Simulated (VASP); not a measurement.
# BaCuGe (P-6m2) in VASP: further runs

The runs below take BaCuGe through single point, with PBEsol.

All numbers are computed with VASP 6.6.1; they aren't measurements. Logs are shortened: lines on timing, memory, paths and dates and some standing lists are left out, and cuts for length are marked.

### 1 The crystal as given

It takes space group P-6m2 (No. 187, hexagonal). The conventional cell has a = 4.234 Å, b = 4.234 Å, c = 5.046 Å, α = 90.00°, β = 90.00°, γ = 120.00°. Ba (site symmetry -6m2) is surrounded by 6 Cu at 3.51 Å and 6 Ge at 3.51 Å. Cu (site symmetry -6m2) has 3 Ge at 2.44 Å as nearest neighbours. Ge (site symmetry -6m2) has 3 Cu at 2.44 Å as nearest neighbours.

The cell comes from a database or a generator and needn't be the stable form of this composition.

### 2 Single point, PBEsol

Input file INCAR:

```
ALGO     = Normal         # electronic algorithm
EDIFF    = 1E-7           # SCF threshold, eV
ENCUT    = 520            # plane-wave cutoff, eV
GGA      = PS             # functional
ISIF     = 2              # what is computed and relaxed
ISMEAR   = 0              # smearing method
LASPH    = True           # aspherical terms in the spheres
LCHARG   = False          # write CHGCAR
LREAL    = False          # projectors in reciprocal space
LWAVE    = False          # write WAVECAR
NBANDS   = 24             # bands
NELM     = 100            # most SCF steps
PREC     = Accurate       # precision mode
SIGMA    = 0.1            # smearing width, eV
```

Input file KPOINTS:

```
k-points
0
Gamma
  12 12 8
```

Input file POSCAR:

```
BaCuGe
1.0
    4.2343221827      0.0000000000      0.0000000000
   -2.1171610913      3.6670305780      0.0000000000
    0.0000000000      0.0000000000      5.0455039300
Ba Cu Ge
1 1 1
Direct
    0.0000000000      0.0000000000      0.0000000000
    0.3333333300      0.6666666700      0.5000000000
    0.6666666700      0.3333333300      0.5000000000
```

Potentials or basis: VASP PAW PBE potentials, release 64 (Ba_sv, Cu, Ge_d).

The run is started by

```
cat potpaw_PBE.64/Ba_sv/POTCAR potpaw_PBE.64/Cu/POTCAR potpaw_PBE.64/Ge_d/POTCAR > POTCAR
mpirun -np 1 vasp_std > vasp.out
```

OUTCAR:

```text
EDIFF = 1E-7
   ENCUT = 520
   GGA = PS
   ISIF = 2
   ISMEAR = 0
   LASPH = True
   LREAL = False
   NELM = 100
   PREC = Accurate

 ion  position               nearest neighbor table
   1  0.000  0.000  0.000-   2 3.51   3 3.51   2 3.51   3 3.51   2 3.51   2 3.51   3 3.51   3 3.51
                             3 3.51   3 3.51   2 3.51   2 3.51
   2  0.333  0.667  0.500-   3 2.44   3 2.44   3 2.44   1 3.51   1 3.51   1 3.51   1 3.51   1 3.51
                             1 3.51
   3  0.667  0.333  0.500-   2 2.44   2 2.44   2 2.44   1 3.51   1 3.51   1 3.51   1 3.51   1 3.51
                             1 3.51

  LATTYP: Found a hexagonal cell.
 ALAT       =     4.2343221827
 C/A-ratio  =     1.1915729867

  Lattice vectors:

 A1 = (   4.2343221827,   0.0000000000,   0.0000000000)
 A2 = (  -2.1171610913,   3.6670305780,   0.0000000000)
 A3 = (   0.0000000000,   0.0000000000,   5.0455039300)

Analysis of symmetry for initial positions (statically):
=====================================================================
 Subroutine PRICEL returns:
 Original cell was already a primitive cell.

 Routine SETGRP: Setting up the symmetry group for a
 hexagonal supercell.

 Subroutine GETGRP returns: Found 12 space group operations
 (whereof 12 operations were pure point group operations)
 out of a pool of 24 trial point group operations.

The static configuration has the point symmetry D_3h.

Analysis of symmetry for dynamics (positions and initial velocities):
=====================================================================
 Subroutine PRICEL returns:
 Original cell was already a primitive cell.

 Routine SETGRP: Setting up the symmetry group for a
 hexagonal supercell.

 Subroutine GETGRP returns: Found 12 space group operations
 (whereof 12 operations were pure point group operations)
 out of a pool of 24 trial point group operations.

The dynamic configuration has the point symmetry D_3h.

 Subroutine INISYM returns: Found 12 space group operations
 (whereof 12 operations are pure point group operations),
 and found     1 'primitive' translations

----------------------------------------------------------------------------------------

                                     Primitive cell

  volume of cell :      78.3435

  direct lattice vectors                    reciprocal lattice vectors
     4.234322183  0.000000000  0.000000000     0.236165307  0.136350104  0.000000000
    -2.117161091  3.667030578  0.000000000     0.000000000  0.272700208  0.000000000
     0.000000000  0.000000000  5.045503930     0.000000000  0.000000000  0.198196258

  length of vectors
     4.234322183  4.234322183  5.045503930     0.272700208  0.272700208  0.198196258

  position of ions in fractional coordinates (direct lattice)
     0.000000000  0.000000000  0.000000000
     0.333333330  0.666666670  0.500000000
     0.666666670  0.333333330  0.500000000

  ion indices of the primitive-cell ions
   primitive index   ion index
                 1           1
                 2           2
                 3           3

----------------------------------------------------------------------------------------

 KPOINTS: k-points

Automatic generation of k-mesh.
 Grid dimensions read from file:
 generate k-points for:   12   12    8

 Generating k-lattice:

  Cartesian coordinates                     Fractional coordinates (reciprocal lattice)
     0.019680442  0.011362509  0.000000000     0.083333333 -0.000000000  0.000000000
     0.000000000  0.022725017  0.000000000     0.000000000  0.083333333  0.000000000
     0.000000000  0.000000000  0.024774532     0.000000000  0.000000000  0.125000000

  Length of vectors
     0.022725017  0.022725017  0.024774532

  Shift w.r.t. Gamma in fractional coordinates (k-lattice)
     0.000000000  0.000000000  0.000000000

 Subroutine IBZKPT returns following result:
 ===========================================

 Found     95 irreducible k-points:

 Following reciprocal coordinates:
            Coordinates               Weight
  0.000000  0.000000  0.000000      1.000000
  0.083333  0.000000  0.000000      6.000000
  0.166667 -0.000000  0.000000      6.000000
  0.250000 -0.000000  0.000000      6.000000
  0.333333  0.000000  0.000000      6.000000
  0.416667  0.000000  0.000000      6.000000
[... 16 lines left out ...]
  0.250000 -0.000000  0.125000     12.000000
  0.333333  0.000000  0.125000     12.000000
 [... further k-points ...]
   k-points           NKPTS =     95   k-points in BZ     NKDIM =     95   number of bands    NBANDS=     24
   number of dos      NEDOS =    301   number of ions     NIONS =      3
   total plane-waves  NPLWV =  40960
   dimension x,y,z NGX =    32 NGY =   32 NGZ =   40
   dimension x,y,z NGXF=    64 NGYF=   64 NGZF=   80
   ions per type =               1   1   1
   NGX,Y,Z   is equivalent  to a cutoff of  12.56, 12.56, 13.18 a.u.
   NGXF,Y,Z  is equivalent  to a cutoff of  25.13, 25.13, 26.36 a.u.
 SYSTEM =  unknown system
   PREC   = accura    normal or accurate (medium, high low for compatibility)
   ISTART =      0    job   : 0-new  1-cont  2-samecut
   ICHARG =      2    charge: 1-file 2-atom 10-const
   ISPIN  =      1    spin polarized calculation?
   LNONCOLLINEAR =      F non collinear calculations
   LSORBIT =      F    spin-orbit coupling
   LASPH  =      T    aspherical Exc in radial PAW
   ENCUT  =  520.0 eV  38.22 Ry    6.18 a.u.   7.87  7.87  9.38*2*pi/ulx,y,z
   NELM   =    100;   NELMIN=  2; NELMDL= -5     # of ELM steps
   EDIFF  = 0.1E-06   stopping-criterion for ELM
   LREAL  =      F    real-space projection
   EDIFFG = 0.1E-05   stopping-criterion for IOM
   NSW    =      0    number of steps for IOM
   IBRION =     -1    ionic relax: 0-MD 1-quasi-New 2-CG
   NFREE  =      0    steps in history (QN), initial steepest desc. (CG)
   ISIF   =      2    stress and relaxation
   ISYM   =      2    0-nonsym 1-usesym 2-fastsym
   POTIM  = 0.5000    time-step for ionic-motion
   TEBEG  =    0.0;   TEEND  =   0.0 temperature during run
   PSTRESS=    0.0 pullay stress
   NELECT =      35.0000    total number of electrons
   NUPDOWN=      -1.0000    fix difference up-down
   EMIN   =  10.00;   EMAX   =-10.00  energy-range for DOS
   EFERMI =   0.00;   METHOD = LEGACY
   ISMEAR =     0;   SIGMA  =   0.10  broadening in eV -4-tet -1-fermi 0-gaus
   EFERMI_NEDOS =   21; number of points for ismear=-14 and -15
   IALGO  =     38    algorithm
   IMIX   =      4    mixing-type and parameters
     AMIX     =   0.40;   BMIX     =  1.00
     AMIX_MAG =   1.60;   BMIX_MAG =  1.00
  volume/ion in A,a.u.               =      26.11       176.23
  Fermi-wavevector in a.u.,A,eV,Ry     =   1.251497  2.364987 21.310057  1.566245
  Thomas-Fermi vector in A             =   2.385442
   LORBIT       =      0    0 simple, 1 ext, 2 COOP (PROOUT), +10 PAW based schemes
   GGA     = PS    functional components
   LHFCALC =     F    Hartree Fock is set to
   AEXX    =    0.0000 exact exchange contribution
   IVDW    =     0    specifies the selected vdW correction
   LEPSILON=     F    determine dielectric tensor
   LRPA    =     F    only Hartree local field effects (RPA)
 non-spin polarized calculation
 Gauss-broadening in eV      SIGMA  =   0.10
  energy-cutoff  :      520.00
  volume of cell :       78.34
 maximum number of plane-waves:      2142
 NGX is ok and might be reduce to    32
   NGX = 15   NGY = 15   NGZ = 19

 number of electron      34.9999978 magnetization

 Free energy of the ion-electron system (eV)
  ---------------------------------------------------
  ext. energy  EPLUGINS =         0.00000000
  ---------------------------------------------------
  free energy    TOTEN  =       -12.41965182 eV

  energy without entropy =      -12.40883041  energy(sigma->0) =      -12.41424112

 E-fermi :   3.5096     XC(G=0):  -9.8516

 val. band max:        3.5034466644   @ k =   0.2500   0.0833   0.3750
 cond. band min:       3.5224774713   @ k =   0.3333   0.3333   0.2500
 fundamental gap:      0.0190308068
 Fermi energy:         3.5096001829

 k-point     1 :       0.0000    0.0000    0.0000
  band No.  band energies     occupation
      1     -24.0230      2.00000
      2     -20.0089      2.00000
      3     -20.0089      2.00000
      4     -19.9756      2.00000
      5     -19.9754      2.00000
      6     -19.9754      2.00000
[... 16 lines left out ...]
     23       8.2729      0.00000
     24       8.2729      0.00000

 k-point     2 :       0.0833    0.0000    0.0000
  band No.  band energies     occupation
      1     -24.0190      2.00000
      2     -20.0090      2.00000
      3     -20.0087      2.00000
      4     -19.9755      2.00000
      5     -19.9754      2.00000
      6     -19.9754      2.00000
[... 16 lines left out ...]
     23       8.2119      0.00000
     24       8.3528      0.00000

 k-point     3 :       0.1667   -0.0000    0.0000
  band No.  band energies     occupation
      1     -24.0083      2.00000
      2     -20.0093      2.00000
      3     -20.0083      2.00000
      4     -19.9758      2.00000
      5     -19.9755      2.00000
      6     -19.9750      2.00000
[... 16 lines left out ...]
     23       8.0593      0.00000
     24       8.3665      0.00000
[... 514 lines left out ...]
 k-point    23 :       0.2500   -0.0000    0.1250
  band No.  band energies     occupation
      1     -23.9930      2.00000
      2     -20.0098      2.00000
      3     -20.0077      2.00000
      4     -19.9761      2.00000
      5     -19.9757      2.00000
      6     -19.9744      2.00000
[... 16 lines left out ...]
     23       8.5922      0.00000
     24       8.8512      0.00000

 k-point    24 :       0.3333    0.0000    0.1250
  band No.  band energies     occupation
      1     -23.9783      2.00000
      2     -20.0102      2.00000
      3     -20.0071      2.00000
      4     -19.9764      2.00000
      5     -19.9758      2.00000
      6     -19.9738      2.00000
[... 16 lines left out ...]
     23       8.8103      0.00000
     24       8.8154      0.00000

 [... further k-points ...]

------------------------ aborting loop because EDIFF is reached ----------------------------------------

  FORCE on cell =-STRESS in cart. coord.  units (eV):
  Direction    XX          YY          ZZ          XY          YZ          ZX
  --------------------------------------------------------------------------------------
  -------------------------------------------------------------------------------------
  Total       -0.6585909     -0.6585909     -1.0097048     -0.0000000      0.0000000      0.0000000
  in kB      -13.4686276    -13.4686276    -20.6491425     -0.0000000      0.0000000      0.0000000
  external PRESSURE =     -15.8621326 kB  Pullay stress =       0.0000000 kB

 VOLUME and BASIS-vectors are now :
 -----------------------------------------------------------------------------
  energy-cutoff  :      520.00
  volume of cell :       78.34
      direct lattice vectors                 reciprocal lattice vectors
     4.234322183  0.000000000  0.000000000     0.236165307  0.136350104  0.000000000
    -2.117161091  3.667030578  0.000000000     0.000000000  0.272700208  0.000000000
     0.000000000  0.000000000  5.045503930     0.000000000  0.000000000  0.198196258

 POSITION                                       TOTAL-FORCE (eV/Angst)
 -----------------------------------------------------------------------------------
      0.00000      0.00000      0.00000        -0.000000      0.000000      0.000000
     -0.00000      2.44469      2.52275         0.000000      0.000000      0.000000
      2.11716      1.22234      2.52275        -0.000000      0.000000      0.000000
 -----------------------------------------------------------------------------------
    total drift:                               -0.000007      0.000004     -0.000000

  FREE ENERGIE OF THE ION-ELECTRON SYSTEM (eV)
  ---------------------------------------------------
  free  energy   TOTEN  =       -12.4196518234 eV

  energy  without entropy=      -12.4088304147  energy(sigma->0) =      -12.41424112
```

Wall time 2.4 min (1 thread of Intel Xeon Platinum 8488C (Sapphire Rapids), shared host); peak memory 0.34 GiB.

What came out:

| Item | Value |
| --- | --- |
| Free energy | -12.4197 eV |
| Pressure | -1.6 GPa |
| Band gap on the k mesh | none (metal or under the smearing width) |

Stress tensor (GPa, compression positive):
```
-1.35  0.00  0.00
 0.00 -1.35  0.00
 0.00  0.00 -2.06
```

Levels at points of the mesh, in eV from the Fermi level:
```csv
k point,band 16,band 17,band 18,band 19,band 20,band 21
"(0.00, 0.00, 0.00)",-0.17,0.56,1.09,1.09,2.46,4.60
"(0.50, 0.00, 0.00)",-2.54,-0.49,0.18,0.84,3.35,3.96
"(0.00, 0.00, 0.50)",-2.49,1.95,1.95,2.72,2.91,2.91
"(0.50, 0.00, 0.50)",-2.51,-0.61,-0.49,0.93,3.60,4.40
```

Caveat: the PAW data sets were made with another functional, which shifts forces and pressure a little. The run has no spin-orbit coupling, so splittings on Ba are missing.

### 3 Single point, PBEsol (all atoms moved at random (sigma 0.1 Å), cell strained at random (1 %))

Input file INCAR:

```
PREC = Accurate ; ENCUT = 520
EDIFF = 1E-7 ; ISMEAR = 0
SIGMA = 0.1 ; LREAL = F
LASPH = T ; NELM = 100
ALGO = Normal ; ISIF = 2
LWAVE = F ; LCHARG = F
GGA = PS ; NBANDS = 24
```

Input file KPOINTS:

```
Automatic mesh
0
Gamma
  8 8 6
```

Input file POSCAR:

```
BaCuGe
1.0
    4.2380410807     -0.0330206937     -0.0277838925
   -2.1476172999      3.6483019730      0.0118562024
   -0.0331065357     -0.0028010002      5.1016240035
Ba Cu Ge
1 1 1
Direct
   -0.0189919616      0.0265147385      0.0427146185
    0.3783482905      0.6869688337      0.4629441597
    0.6536707949      0.3236807843      0.5342122078
```

Potentials or basis: VASP PAW PBE potentials, release 64 (Ba_sv, Cu, Ge_d).

The run is started by

```
cat potpaw_PBE.64/Ba_sv/POTCAR potpaw_PBE.64/Cu/POTCAR potpaw_PBE.64/Ge_d/POTCAR > POTCAR
mpirun -np 1 vasp_std > vasp.out
```

OUTCAR:

```text
PREC = Accurate
   ENCUT = 520
   EDIFF = 1E-7
   ISMEAR = 0
   LREAL = F
   LASPH = T
   NELM = 100
   ISIF = 2
   GGA = PS

 ion  position               nearest neighbor table
   1  0.981  0.027  0.043-   2 3.09   2 3.22   3 3.42   2 3.44   3 3.45   3 3.49   3 3.58   3 3.59
                             3 3.64   2 3.66
   2  0.378  0.687  0.463-   3 2.35   3 2.38   3 2.66   1 3.09   1 3.22   1 3.44   1 3.66
   3  0.654  0.324  0.534-   2 2.35   2 2.38   2 2.66   1 3.42   1 3.45   1 3.49   1 3.58   1 3.59
                             1 3.64

  LATTYP: Found a triclinic cell.
 ALAT       =     5.1017321922
 B/A-ratio  =     1.2970777974
 C/A-ratio  =     1.7390146603
 COS(alpha) =     0.0001470952
 COS(beta)  =     0.5741717129
 COS(gamma) =     0.7757206089

  Lattice vectors:

 A1 = (   0.0331065357,   0.0028010002,  -5.1016240035)
 A2 = (   2.1235303165,   3.6180822795,  -5.1175516936)
 A3 = (   0.0903000548,  -7.2607822521,  -5.0975525158)

Analysis of symmetry for initial positions (statically):
=====================================================================
[... 168 lines left out ...]
  ext. energy  EPLUGINS =         0.00000000
  ---------------------------------------------------
  free energy    TOTEN  =       -12.16686915 eV

  energy without entropy =      -12.15894356  energy(sigma->0) =      -12.16290636

 E-fermi :   3.5309     XC(G=0):  -9.8289

 val. band max:        3.5250744884   @ k =   0.5000  -0.0000   0.0000
 cond. band min:       3.5532886631   @ k =  -0.0000  -0.1250   0.1667
 fundamental gap:      0.0282141746
 Fermi energy:         3.5309472763

 k-point     1 :       0.0000    0.0000    0.0000
  band No.  band energies     occupation
      1     -24.0329      2.00000
      2     -20.0703      2.00000
      3     -20.0691      2.00000
      4     -20.0402      2.00000
      5     -20.0207      2.00000
      6     -20.0156      2.00000
[... 637 lines left out ...]
     23      10.0677      0.00000
     24      10.8384      0.00000

 [... further k-points ...]
[... 5 lines left out ...]
  --------------------------------------------------------------------------------------
  -------------------------------------------------------------------------------------
  Total       -0.3245654      0.2369064     -0.5981165     -0.3527007      0.1178470      0.0128829
  in kB       -6.6231335      4.8343510    -12.2052621     -7.1972676      2.4048053      0.2628895
  external PRESSURE =      -4.6646815 kB  Pullay stress =       0.0000000 kB

 VOLUME and BASIS-vectors are now :
 -----------------------------------------------------------------------------
  energy-cutoff  :      520.00
  volume of cell :       78.51
      direct lattice vectors                 reciprocal lattice vectors
     4.238041081 -0.033020694 -0.027783893     0.237055889  0.139540582  0.001614967
    -2.147617300  3.648301973  0.011856202     0.002146575  0.275363188  0.000165116
    -0.033106536 -0.002801000  5.101624003     0.001286039  0.000120005  0.196024425

 POSITION                                       TOTAL-FORCE (eV/Angst)
 -----------------------------------------------------------------------------------
      4.09919      0.06422      0.19097         0.304389     -0.115334     -0.634903
      0.11278      2.49248      2.35940        -0.626011     -0.422375      0.720969
      2.05746      1.15780      2.71103         0.321622      0.537709     -0.086065
 -----------------------------------------------------------------------------------
    total drift:                               -0.000697      0.000918     -0.000048

  FREE ENERGIE OF THE ION-ELECTRON SYSTEM (eV)
  ---------------------------------------------------
  free  energy   TOTEN  =       -12.1668691544 eV

  energy  without entropy=      -12.1589435568  energy(sigma->0) =      -12.16290636
```

It took 5.1 min on 1 thread of Intel Xeon Platinum 8488C (Sapphire Rapids), shared host; peak memory 0.52 GiB.

Results:

```yaml
Free_energy: -12.1669 eV
Pressure: -0.5 GPa
Largest_force: 1.044 eV/Å
Band_gap_on_the_k_mesh: none (metal or under the smearing width)
```

Forces on the atoms (eV/Å):
```
Ba   0.304 -0.115 -0.635
Cu  -0.626 -0.422  0.721
Ge   0.322  0.538 -0.086
```

Caveat: the PAW data sets were made with another functional, which shifts forces and pressure a little. Spin-orbit coupling is left out, which matters for the levels of Ba.
